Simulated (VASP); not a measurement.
# RbLuS2 (R-3m) in VASP: notebook

RbLuS2 is run at these levels: PBEsol; tasks: single point.

All numbers are computed with VASP 6.6.1; they aren't measurements. Logs are shortened: lines on timing, memory, paths and dates and some standing lists are left out, and cuts for length are marked.

## 1. The cell of the first run

It takes space group R-3m (No. 166, trigonal). The conventional cell has a = 3.991 Å, b = 3.991 Å, c = 22.381 Å, α = 90.00°, β = 90.00°, γ = 120.00°. Rb (site symmetry -3m) has 6 S at 3.26 Å and 6 Rb at 3.99 Å and 6 Lu at 4.38 Å within 4.4 Å. Lu (site symmetry -3m) has 6 S at 2.71 Å within 3.6 Å. S (site symmetry 3m) has 3 Lu at 2.71 Å and 3 Rb at 3.26 Å and 3 S at 3.66 Å within 3.7 Å.

## 2. Single point, PBEsol (zz strain of -2 %)

INCAR reads:

```
SYSTEM = RbLuS2
ALGO = Normal
EDIFF = 1E-6
ENCUT = 520
GGA = PS
ISIF = 2
ISMEAR = -1
LASPH = .True.
LCHARG = .True.
LELF = .True.
LREAL = .False.
LVHAR = .True.
LWAVE = .False.
NBANDS = 31
NELM = 80
PREC = Accurate
SIGMA = 0.01
```

KPOINTS reads:

```
k-points
0
Gamma
  9 9 9
  0 0 0
```

POSCAR reads:

```
RbLuS2
1.0
    1.9954984008      1.1521015389      7.4604166000
   -1.9954984008      1.1521015389      7.4604166000
    0.0000000000     -2.3042030777      7.4604166000
Rb Lu S
1 1 2
Direct
    0.0000000000      0.0000000000      0.0000000000
    0.5000000000      0.5000000000      0.5000000000
    0.2303000000      0.2303000000      0.2303000000
    0.7697000000      0.7697000000      0.7697000000
```

Potentials or basis: VASP PAW PBE potentials, release 64 (Rb_sv, Lu, S).

Started as:

```sh
$ cat potpaw_PBE.64/Rb_sv/POTCAR potpaw_PBE.64/Lu/POTCAR potpaw_PBE.64/S/POTCAR > POTCAR
$ mpirun -np 1 vasp_std > vasp.out
```

OUTCAR:

```text
SYSTEM = RbLuS2
   EDIFF = 1E-6
   ENCUT = 520
   GGA = PS
   ISIF = 2
   ISMEAR = -1
   LASPH = .True.
   LREAL = .False.
   NELM = 80
   PREC = Accurate

 ion  position               nearest neighbor table
   1  0.000  0.000  0.000-   4 3.26   3 3.26   4 3.26   4 3.26   3 3.26   3 3.26   2 4.38   2 4.38
                             2 4.38   2 4.38   2 4.38   2 4.38
   2  0.500  0.500  0.500-   3 2.71   4 2.71   3 2.71   3 2.71   4 2.71   4 2.71   1 4.38   1 4.38
                             1 4.38   1 4.38   1 4.38   1 4.38
   3  0.230  0.230  0.230-   2 2.71   2 2.71   2 2.71   1 3.26   1 3.26   1 3.26
   4  0.770  0.770  0.770-   2 2.71   2 2.71   2 2.71   1 3.26   1 3.26   1 3.26

  LATTYP: Found a trigonal (rhomboedric) cell.
 ALAT       =     7.8081475184
 COS(alpha) =     0.8693718596

  Lattice vectors:

 A1 = (   1.9954984008,   1.1521015389,   7.4604166000)
 A2 = (  -1.9954984008,   1.1521015389,   7.4604166000)
 A3 = (   0.0000000000,  -2.3042030777,   7.4604166000)

Analysis of symmetry for initial positions (statically):
=====================================================================
 Subroutine PRICEL returns:
 Original cell was already a primitive cell.

 Routine SETGRP: Setting up the symmetry group for a
 trigonal (rhombohedral) supercell.

 Subroutine GETGRP returns: Found 12 space group operations
 (whereof 12 operations were pure point group operations)
 out of a pool of 12 trial point group operations.

The static configuration has the point symmetry D_3d.

Analysis of symmetry for dynamics (positions and initial velocities):
=====================================================================
 Subroutine PRICEL returns:
 Original cell was already a primitive cell.

 Routine SETGRP: Setting up the symmetry group for a
 trigonal (rhombohedral) supercell.

 Subroutine GETGRP returns: Found 12 space group operations
 (whereof 12 operations were pure point group operations)
 out of a pool of 12 trial point group operations.

The dynamic configuration has the point symmetry D_3d.

 Subroutine INISYM returns: Found 12 space group operations
 (whereof 12 operations are pure point group operations),
 and found     1 'primitive' translations

----------------------------------------------------------------------------------------

                                     Primitive cell

[... 92 lines left out ...]
   ENCUT  =  520.0 eV  38.22 Ry    6.18 a.u.  14.52 14.52 14.52*2*pi/ulx,y,z
   NELM   =     80;   NELMIN=  2; NELMDL= -5     # of ELM steps
   EDIFF  = 0.1E-05   stopping-criterion for ELM
   LREAL  =      F    real-space projection
   EDIFFG = 0.1E-04   stopping-criterion for IOM
   NSW    =      0    number of steps for IOM
   IBRION =     -1    ionic relax: 0-MD 1-quasi-New 2-CG
   NFREE  =      0    steps in history (QN), initial steepest desc. (CG)
   ISIF   =      2    stress and relaxation
   ISYM   =      2    0-nonsym 1-usesym 2-fastsym
   POTIM  = 0.5000    time-step for ionic-motion
   TEBEG  =    0.0;   TEEND  =   0.0 temperature during run
   PSTRESS=    0.0 pullay stress
   NELECT =      46.0000    total number of electrons
   NUPDOWN=      -1.0000    fix difference up-down
   EMIN   =  10.00;   EMAX   =-10.00  energy-range for DOS
   EFERMI =   0.00;   METHOD = LEGACY
   ISMEAR =    -1;   SIGMA  =   0.01  broadening in eV -4-tet -1-fermi 0-gaus
   EFERMI_NEDOS =   21; number of points for ismear=-14 and -15
   IALGO  =     38    algorithm
   IMIX   =      4    mixing-type and parameters
     AMIX     =   0.40;   BMIX     =  1.00
     AMIX_MAG =   1.60;   BMIX_MAG =  1.00
  volume/ion in A,a.u.               =      25.73       173.62
  Fermi-wavevector in a.u.,A,eV,Ry     =   1.251724  2.365416 21.317788  1.566813
  Thomas-Fermi vector in A             =   2.385658
   LORBIT       =      0    0 simple, 1 ext, 2 COOP (PROOUT), +10 PAW based schemes
   GGA     = PS    functional components
   LHFCALC =     F    Hartree Fock is set to
   AEXX    =    0.0000 exact exchange contribution
   IVDW    =     0    specifies the selected vdW correction
   LEPSILON=     F    determine dielectric tensor
   LRPA    =     F    only Hartree local field effects (RPA)
 non-spin polarized calculation
  energy-cutoff  :      520.00
  volume of cell :      102.91
 maximum number of plane-waves:      2799
 NGX is ok and might be reduce to    60
   NGX = 29   NGY = 29   NGZ = 29

 number of electron      45.9999997 magnetization

 Free energy of the ion-electron system (eV)
  ---------------------------------------------------
  ext. energy  EPLUGINS =         0.00000000
  ---------------------------------------------------
  free energy    TOTEN  =       -22.11066556 eV

  energy without entropy =      -22.11066556  energy(sigma->0) =      -22.11066556

 E-fermi :   1.9601     XC(G=0):  -9.5058

 val. band max:        1.7608991056   @ k =   0.0000   0.0000   0.0000
 cond. band min:       3.9664259281   @ k =  -0.4444  -0.4444   0.1111
 fundamental gap:      2.2055268225
 Fermi energy:         1.9601248006

 k-point     1 :       0.0000    0.0000    0.0000
  band No.  band energies     occupation
      1     -53.2072      2.00000
      2     -24.0532      2.00000
      3     -23.9470      2.00000
      4     -23.8269      2.00000
      5     -23.8269      2.00000
      6      -9.9577      2.00000
[... 805 lines left out ...]
     30       8.4364      0.00000
     31       8.9415      0.00000

 [... further k-points ...]

------------------------ aborting loop because EDIFF is reached ----------------------------------------

  FORCE on cell =-STRESS in cart. coord.  units (eV):
  Direction    XX          YY          ZZ          XY          YZ          ZX
  --------------------------------------------------------------------------------------
  -------------------------------------------------------------------------------------
  Total       -0.8728720     -0.8728720      0.1335201      0.0000000      0.0000000      0.0000000
  in kB      -13.5895369    -13.5895369      2.0787425      0.0000000      0.0000000      0.0000000
  external PRESSURE =      -8.3667771 kB  Pullay stress =       0.0000000 kB

 VOLUME and BASIS-vectors are now :
 -----------------------------------------------------------------------------
  energy-cutoff  :      520.00
  volume of cell :      102.91
      direct lattice vectors                 reciprocal lattice vectors
     1.995498401  1.152101539  7.460416600     0.250563969  0.144663175  0.044680257
    -1.995498401  1.152101539  7.460416600    -0.250563969  0.144663175  0.044680257
     0.000000000 -2.304203078  7.460416600     0.000000000 -0.289326350  0.044680257

 POSITION                                       TOTAL-FORCE (eV/Angst)
 -----------------------------------------------------------------------------------
      0.00000      0.00000      0.00000         0.000000     -0.000000      0.000000
      0.00000      0.00000     11.19062        -0.000000      0.000000     -0.000000
      0.00000      0.00000      5.15440         0.000000     -0.000000     -0.064644
      0.00000      0.00000     17.22685         0.000000      0.000000      0.064644
 -----------------------------------------------------------------------------------
    total drift:                               -0.000000      0.000000      0.000000

  FREE ENERGIE OF THE ION-ELECTRON SYSTEM (eV)
  ---------------------------------------------------
  free  energy   TOTEN  =       -22.1106655586 eV

  energy  without entropy=      -22.1106655586  energy(sigma->0) =      -22.11066556
```

Run time: 19 min. Hardware: 1 thread of Intel Xeon Platinum 8488C (Sapphire Rapids), shared host; peak memory 0.64 GiB.

What came out:

```yaml
Free_energy: -22.1107 eV
Pressure: -0.8 GPa
Largest_force: 0.065 eV/Å
Band_gap_on_the_k_mesh: 2.21 eV (least direct gap 2.91 eV)
```

Forces on the atoms (eV/Å):
```
Rb   0.000  0.000  0.000
Lu   0.000  0.000  0.000
S    0.000  0.000 -0.065
S    0.000  0.000  0.065
```

Caveat: the cell differs from its parent crystal (zz strain of -2 %); the PAW data sets were made with another functional, which shifts forces and pressure a little; spin-orbit coupling is left out, which moves the levels of the heavy elements. A k mesh can miss the band edges.

## 3. Single point, PBEsol (zz strain of -1 %)

INCAR reads:

```
SYSTEM = RbLuS2
ALGO = Normal
EDIFF = 1E-7
ENCUT = 520
GGA = PS
ISIF = 2
ISMEAR = -1
LASPH = .TRUE.
LCHARG = .FALSE.
LREAL = .FALSE.
LWAVE = .FALSE.
NBANDS = 31
NELM = 60
PREC = Accurate
SIGMA = 0.01
```

KPOINTS reads:

```
k-points
0
G
  9 9 9
  0 0 0
```

POSCAR reads:

```
RbLuS2
1.0
    1.9954984008      1.1521015389      7.5365433000
   -1.9954984008      1.1521015389      7.5365433000
    0.0000000000     -2.3042030777      7.5365433000
Rb Lu S
1 1 2
Direct
    0.0000000000      0.0000000000      0.0000000000
    0.5000000000      0.5000000000      0.5000000000
    0.2303000000      0.2303000000      0.2303000000
    0.7697000000      0.7697000000      0.7697000000
```

Potentials or basis: VASP PAW PBE potentials, release 64 (Rb_sv, Lu, S).

Started as:

```sh
$ cat potpaw_PBE.64/Rb_sv/POTCAR potpaw_PBE.64/Lu/POTCAR potpaw_PBE.64/S/POTCAR > POTCAR
$ mpirun -np 1 vasp_std > vasp.out
```

Wall time 19 min (1 thread of Intel Xeon Platinum 8488C (Sapphire Rapids), shared host); peak memory 0.7 GiB.

It converged, with:

- Free energy: -22.1090 eV
- Pressure: -1.4 GPa
- Largest force: 0.121 eV/Å
- Band gap on the k mesh: 2.21 eV (least direct gap 2.94 eV)

Forces in eV/Å, atoms in the order of the input:
```
Rb   0.000  0.000  0.000
Lu   0.000  0.000  0.000
S    0.000  0.000 -0.121
S    0.000  0.000  0.121
```

Stress tensor (GPa, compression positive):
```
-1.72  0.00  0.00
 0.00 -1.72  0.00
 0.00  0.00 -0.79
```

Levels at points of the mesh, in eV from the valence-band top:
| k point | band 20 | band 21 | band 22 | band 23 | band 24 | band 25 | band 26 | band 27 |
| --- | --- | --- | --- | --- | --- | --- | --- | --- |
| (0.00, 0.00, 0.00) | -1.75 | -0.22 | 0.00 | 0.00 | 3.18 | 3.57 | 3.64 | 3.64 |

Caveat: the cell differs from its parent crystal (zz strain of -1 %); the PAW data sets were made with another functional, which shifts forces and pressure a little; spin-orbit coupling is left out, which moves the levels of the heavy elements.
